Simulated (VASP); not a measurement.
# LuRu3C (Pm-3m) in VASP: a series of runs

Runs on LuRu3C. Level: PBEsol. Tasks: single point.

Program: VASP 6.6.1. These are calculated values, not measurements. Logs are shortened: lines on timing, memory, paths and dates and some standing lists are left out, and cuts for length are marked.

### 1 The cell of the first run

The structure is cubic, space group Pm-3m (No. 221). The conventional cell has a = 4.102 Å, b = 4.102 Å, c = 4.102 Å, α = 90.00°, β = 90.00°, γ = 90.00°. Lu (site symmetry m-3m) has 12 Ru at 2.90 Å and 8 C at 3.55 Å within 3.8 Å. Ru (site symmetry 4/mmm) has 2 C at 2.05 Å within 2.7 Å. Within 2.7 Å of C (site symmetry m-3m) lie 6 Ru at 2.05 Å.

### 2 Single point, PBEsol

Input file INCAR:

```
  PREC = Accurate
  ENCUT = 600
  EDIFF = 1E-6
  ISMEAR = -1
  SIGMA = 0.1
  LREAL = False
  LASPH = True
  NELM = 120
  ALGO = Normal
  ISIF = 2
  LWAVE = False
  LCHARG = True
  GGA = PS
  LELF = True
  LVHAR = True
  NBANDS = 44
  GGA_COMPAT = False
```

Input file KPOINTS:

```
regular mesh
0
Gamma
  3 3 3
```

Input file POSCAR:

```
LuRu3C
1.0
    4.1024500000      0.0000000000      0.0000000000
    0.0000000000      4.1024500000      0.0000000000
    0.0000000000      0.0000000000      4.1024500000
Lu Ru C
1 3 1
Direct
    0.5000000000      0.5000000000      0.5000000000
    0.5000000000      0.0000000000      0.0000000000
    0.0000000000      0.5000000000      0.0000000000
    0.0000000000      0.0000000000      0.5000000000
    0.0000000000      0.0000000000      0.0000000000
```

Potentials or basis: VASP PAW PBE potentials, release 64 (Lu, Ru_pv, C).

On the command line:

```
> cat potpaw_PBE.64/Lu/POTCAR potpaw_PBE.64/Ru_pv/POTCAR potpaw_PBE.64/C/POTCAR > POTCAR
> mpirun -np 1 vasp_std > vasp.out
```

OUTCAR:

```text
PREC = Accurate
   ENCUT = 600
   EDIFF = 1E-6
   ISMEAR = -1
   LREAL = False
   LASPH = True
   NELM = 120
   ISIF = 2
   GGA = PS

 ion  position               nearest neighbor table
   1  0.500  0.500  0.500-   2 2.90   3 2.90   4 2.90   2 2.90   3 2.90   2 2.90   4 2.90   2 2.90
                             3 2.90   4 2.90   3 2.90   4 2.90
   2  0.500  0.000  0.000-   5 2.05   5 2.05   4 2.90   1 2.90   1 2.90   4 2.90   1 2.90   3 2.90
                             1 2.90   3 2.90   4 2.90   3 2.90   4 2.90   3 2.90
   3  0.000  0.500  0.000-   5 2.05   5 2.05   4 2.90   1 2.90   1 2.90   4 2.90   2 2.90   4 2.90
                             2 2.90   4 2.90   1 2.90   2 2.90   1 2.90   2 2.90
   4  0.000  0.000  0.500-   5 2.05   5 2.05   3 2.90   1 2.90   2 2.90   3 2.90   2 2.90   1 2.90
                             3 2.90   3 2.90   1 2.90   2 2.90   2 2.90   1 2.90
   5  0.000  0.000  0.000-   2 2.05   3 2.05   4 2.05   4 2.05   3 2.05   2 2.05

  LATTYP: Found a simple cubic cell.
 ALAT       =     4.1024500000

  Lattice vectors:

 A1 = (   4.1024500000,   0.0000000000,   0.0000000000)
 A2 = (   0.0000000000,   4.1024500000,   0.0000000000)
 A3 = (   0.0000000000,   0.0000000000,   4.1024500000)

Analysis of symmetry for initial positions (statically):
=====================================================================
 Subroutine PRICEL returns:
 Original cell was already a primitive cell.

 Routine SETGRP: Setting up the symmetry group for a
 simple cubic supercell.

 Subroutine GETGRP returns: Found 48 space group operations
 (whereof 48 operations were pure point group operations)
 out of a pool of 48 trial point group operations.

The static configuration has the point symmetry O_h .

Analysis of symmetry for dynamics (positions and initial velocities):
=====================================================================
 Subroutine PRICEL returns:
 Original cell was already a primitive cell.

 Routine SETGRP: Setting up the symmetry group for a
 simple cubic supercell.

 Subroutine GETGRP returns: Found 48 space group operations
 (whereof 48 operations were pure point group operations)
 out of a pool of 48 trial point group operations.

The dynamic configuration has the point symmetry O_h .

 Subroutine INISYM returns: Found 48 space group operations
 (whereof 48 operations are pure point group operations),
 and found     1 'primitive' translations

----------------------------------------------------------------------------------------

                                     Primitive cell

  volume of cell :      69.0446

  direct lattice vectors                    reciprocal lattice vectors
     4.102450000  0.000000000  0.000000000     0.243756779  0.000000000  0.000000000
     0.000000000  4.102450000  0.000000000     0.000000000  0.243756779  0.000000000
     0.000000000  0.000000000  4.102450000     0.000000000  0.000000000  0.243756779

  length of vectors
     4.102450000  4.102450000  4.102450000     0.243756779  0.243756779  0.243756779

  position of ions in fractional coordinates (direct lattice)
     0.500000000  0.500000000  0.500000000
     0.500000000  0.000000000  0.000000000
     0.000000000  0.500000000  0.000000000
     0.000000000  0.000000000  0.500000000
     0.000000000  0.000000000  0.000000000

  ion indices of the primitive-cell ions
   primitive index   ion index
                 1           1
                 2           2
                 3           3
                 4           4
                 5           5

----------------------------------------------------------------------------------------

 KPOINTS: regular mesh

Automatic generation of k-mesh.
 Grid dimensions read from file:
 generate k-points for:    3    3    3

 Generating k-lattice:

  Cartesian coordinates                     Fractional coordinates (reciprocal lattice)
     0.081252260  0.000000000  0.000000000     0.333333333  0.000000000  0.000000000
     0.000000000  0.081252260  0.000000000     0.000000000  0.333333333  0.000000000
     0.000000000  0.000000000  0.081252260     0.000000000  0.000000000  0.333333333

  Length of vectors
     0.081252260  0.081252260  0.081252260

  Shift w.r.t. Gamma in fractional coordinates (k-lattice)
     0.000000000  0.000000000  0.000000000

 Subroutine IBZKPT returns following result:
 ===========================================

 Found      4 irreducible k-points:

 Following reciprocal coordinates:
            Coordinates               Weight
  0.000000  0.000000  0.000000      1.000000
  0.333333  0.000000  0.000000      6.000000
  0.333333  0.333333  0.000000     12.000000
  0.333333  0.333333  0.333333      8.000000
   k-points           NKPTS =      4   k-points in BZ     NKDIM =      4   number of bands    NBANDS=     44
   number of dos      NEDOS =    301   number of ions     NIONS =      5
   total plane-waves  NPLWV =  46656
   dimension x,y,z NGX =    36 NGY =   36 NGZ =   36
   dimension x,y,z NGXF=    72 NGYF=   72 NGZF=   72
   ions per type =               1   3   1
   NGX,Y,Z   is equivalent  to a cutoff of  14.59, 14.59, 14.59 a.u.
   NGXF,Y,Z  is equivalent  to a cutoff of  29.18, 29.18, 29.18 a.u.
 SYSTEM =  unknown system
   PREC   = accura    normal or accurate (medium, high low for compatibility)
   ISTART =      0    job   : 0-new  1-cont  2-samecut
   ICHARG =      2    charge: 1-file 2-atom 10-const
   ISPIN  =      1    spin polarized calculation?
   LNONCOLLINEAR =      F non collinear calculations
   LSORBIT =      F    spin-orbit coupling
   LASPH  =      T    aspherical Exc in radial PAW
   ENCUT  =  600.0 eV  44.10 Ry    6.64 a.u.   8.19  8.19  8.19*2*pi/ulx,y,z
   NELM   =    120;   NELMIN=  2; NELMDL= -5     # of ELM steps
   EDIFF  = 0.1E-05   stopping-criterion for ELM
   LREAL  =      F    real-space projection
   EDIFFG = 0.1E-04   stopping-criterion for IOM
   NSW    =      0    number of steps for IOM
   IBRION =     -1    ionic relax: 0-MD 1-quasi-New 2-CG
   NFREE  =      0    steps in history (QN), initial steepest desc. (CG)
   ISIF   =      2    stress and relaxation
   ISYM   =      2    0-nonsym 1-usesym 2-fastsym
   POTIM  = 0.5000    time-step for ionic-motion
   TEBEG  =    0.0;   TEEND  =   0.0 temperature during run
   PSTRESS=    0.0 pullay stress
   NELECT =      71.0000    total number of electrons
   NUPDOWN=      -1.0000    fix difference up-down
   EMIN   =  10.00;   EMAX   =-10.00  energy-range for DOS
   EFERMI =   0.00;   METHOD = LEGACY
   ISMEAR =    -1;   SIGMA  =   0.10  broadening in eV -4-tet -1-fermi 0-gaus
   EFERMI_NEDOS =   21; number of points for ismear=-14 and -15
   IALGO  =     38    algorithm
   IMIX   =      4    mixing-type and parameters
     AMIX     =   0.40;   BMIX     =  1.00
     AMIX_MAG =   1.60;   BMIX_MAG =  1.00
  volume/ion in A,a.u.               =      13.81        93.19
  Fermi-wavevector in a.u.,A,eV,Ry     =   1.652409  3.122601 37.150119  2.730457
  Thomas-Fermi vector in A             =   2.741023
   LORBIT       =      0    0 simple, 1 ext, 2 COOP (PROOUT), +10 PAW based schemes
   GGA     = PS    functional components
   LHFCALC =     F    Hartree Fock is set to
   AEXX    =    0.0000 exact exchange contribution
   IVDW    =     0    specifies the selected vdW correction
   LEPSILON=     F    determine dielectric tensor
   LRPA    =     F    only Hartree local field effects (RPA)
 non-spin polarized calculation
  energy-cutoff  :      600.00
  volume of cell :       69.04
 maximum number of plane-waves:      2325
 NGX is ok and might be reduce to    36
   NGX = 17   NGY = 17   NGZ = 17

 number of electron      71.0000023 magnetization

 Free energy of the ion-electron system (eV)
  ---------------------------------------------------
  ext. energy  EPLUGINS =         0.00000000
  ---------------------------------------------------
  free energy    TOTEN  =       -46.22941315 eV

  energy without entropy =      -46.08609073  energy(sigma->0) =      -46.15775194

 E-fermi :   8.5584     XC(G=0): -13.5101

 val. band max:        8.5143005178   @ k =   0.3333   0.3333   0.0000
 cond. band min:       8.9090988356   @ k =   0.3333   0.3333   0.0000
 fundamental gap:      0.3947983177
 Fermi energy:         8.5583888058

 k-point     1 :       0.0000    0.0000    0.0000
  band No.  band energies     occupation
      1     -45.8868      2.00000
      2     -34.0882      2.00000
      3     -34.0882      2.00000
      4     -34.0882      2.00000
      5     -33.4744      2.00000
      6     -33.4744      2.00000
[... 36 lines left out ...]
     43      15.3414      0.00000
     44      15.3414      0.00000

 k-point     2 :       0.3333    0.0000    0.0000
  band No.  band energies     occupation
      1     -45.8869      2.00000
      2     -34.0677      2.00000
      3     -34.0677      2.00000
      4     -34.0511      2.00000
      5     -33.5166      2.00000
      6     -33.4955      2.00000
[... 36 lines left out ...]
     43      13.6461      0.00000
     44      14.5971      0.00000

 k-point     3 :       0.3333    0.3333    0.0000
  band No.  band energies     occupation
      1     -45.8865      2.00000
      2     -34.1739      2.00000
      3     -34.0473      2.00000
      4     -33.9154      2.00000
      5     -33.6111      2.00000
      6     -33.4986      2.00000
[... 36 lines left out ...]
     43      13.4765      0.00000
     44      14.1668      0.00000

 k-point     4 :       0.3333    0.3333    0.3333
  band No.  band energies     occupation
      1     -45.8856      2.00000
      2     -34.2974      2.00000
      3     -33.9080      2.00000
      4     -33.9080      2.00000
      5     -33.6176      2.00000
      6     -33.6116      2.00000
[... 36 lines left out ...]
     43      15.5863      0.00000
     44      15.5871      0.00000

------------------------ aborting loop because EDIFF is reached ----------------------------------------

  FORCE on cell =-STRESS in cart. coord.  units (eV):
  Direction    XX          YY          ZZ          XY          YZ          ZX
  --------------------------------------------------------------------------------------
  -------------------------------------------------------------------------------------
  Total       -1.0232118     -1.0232118     -1.0232118     -0.0000000      0.0000000     -0.0000000
  in kB      -23.7435822    -23.7435822    -23.7435822     -0.0000000      0.0000000     -0.0000000
  external PRESSURE =     -23.7435822 kB  Pullay stress =       0.0000000 kB

 VOLUME and BASIS-vectors are now :
 -----------------------------------------------------------------------------
  energy-cutoff  :      600.00
  volume of cell :       69.04
      direct lattice vectors                 reciprocal lattice vectors
     4.102450000  0.000000000  0.000000000     0.243756779  0.000000000  0.000000000
     0.000000000  4.102450000  0.000000000     0.000000000  0.243756779  0.000000000
     0.000000000  0.000000000  4.102450000     0.000000000  0.000000000  0.243756779

 POSITION                                       TOTAL-FORCE (eV/Angst)
 -----------------------------------------------------------------------------------
      2.05123      2.05123      2.05123         0.000000      0.000000      0.000000
      2.05123      0.00000      0.00000         0.000000      0.000000      0.000000
      0.00000      2.05123      0.00000         0.000000      0.000000      0.000000
      0.00000      0.00000      2.05123         0.000000      0.000000      0.000000
      0.00000      0.00000      0.00000         0.000000      0.000000      0.000000
 -----------------------------------------------------------------------------------
    total drift:                                0.000000      0.000000      0.000000

  FREE ENERGIE OF THE ION-ELECTRON SYSTEM (eV)
  ---------------------------------------------------
  free  energy   TOTEN  =       -46.2294131547 eV

  energy  without entropy=      -46.0860907322  energy(sigma->0) =      -46.15775194
```

Run time: 37 s. Hardware: 1 thread of Intel Xeon 8481C, shared host; peak memory 0.21 GiB.

Results:

| Quantity | Value |
| --- | --- |
| Free energy | -46.2294 eV |
| Pressure | -2.4 GPa |
| Band gap on the k mesh | zero (an odd number of electrons rules out a gap without spin polarisation) |

Caveat: the k points lie up to 0.51 Å⁻¹ apart, too coarse for converged energies and pressures of a metal; the PAW data sets were made with another functional, which shifts forces and pressure a little; spin-orbit coupling is left out, which moves the levels of the heavy elements.

### 3 Single point, PBEsol

Input file INCAR:

```
PREC = Accurate
ENCUT = 600
EDIFF = 1E-6
ISMEAR = -1
SIGMA = 0.1
LREAL = F
LASPH = T
NELM = 120
ALGO = Normal
ISIF = 2
LWAVE = F
LCHARG = F
GGA = PS
NBANDS = 44
GGA_COMPAT = F
```

Input file KPOINTS:

```
regular mesh
0
Gamma
  5 5 5
```

POSCAR is that of step 2.

Potentials or basis: VASP PAW PBE potentials, release 64 (Lu, Ru_pv, C).

On the command line:

```
> cat potpaw_PBE.64/Lu/POTCAR potpaw_PBE.64/Ru_pv/POTCAR potpaw_PBE.64/C/POTCAR > POTCAR
> mpirun -np 1 vasp_std > vasp.out
```

Run time: 92 s. Hardware: 1 thread of Intel Xeon 8481C, shared host; peak memory 0.23 GiB.

The run converged. Its results:

| Quantity | Value |
| --- | --- |
| Free energy | -46.3837 eV |
| Pressure | -3.3 GPa |
| Band gap on the k mesh | zero (an odd number of electrons rules out a gap without spin polarisation) |

Levels at points of the mesh, in eV from the Fermi level:
| k point | band 31 | band 32 | band 33 | band 34 | band 35 | band 36 | band 37 | band 38 | band 39 | band 40 |
| --- | --- | --- | --- | --- | --- | --- | --- | --- | --- | --- |
| (0.00, 0.00, 0.00) | -1.22 | -1.22 | -1.22 | -0.46 | -0.46 | 1.35 | 1.43 | 1.43 | 1.43 | 5.01 |

Caveat: the cell stands under tension; the PAW data sets were made with another functional, which shifts forces and pressure a little; spin-orbit coupling is left out, which moves the levels of the heavy elements.

The gap in the log of VASP goes by the Fermi energy; the results here count the filled bands.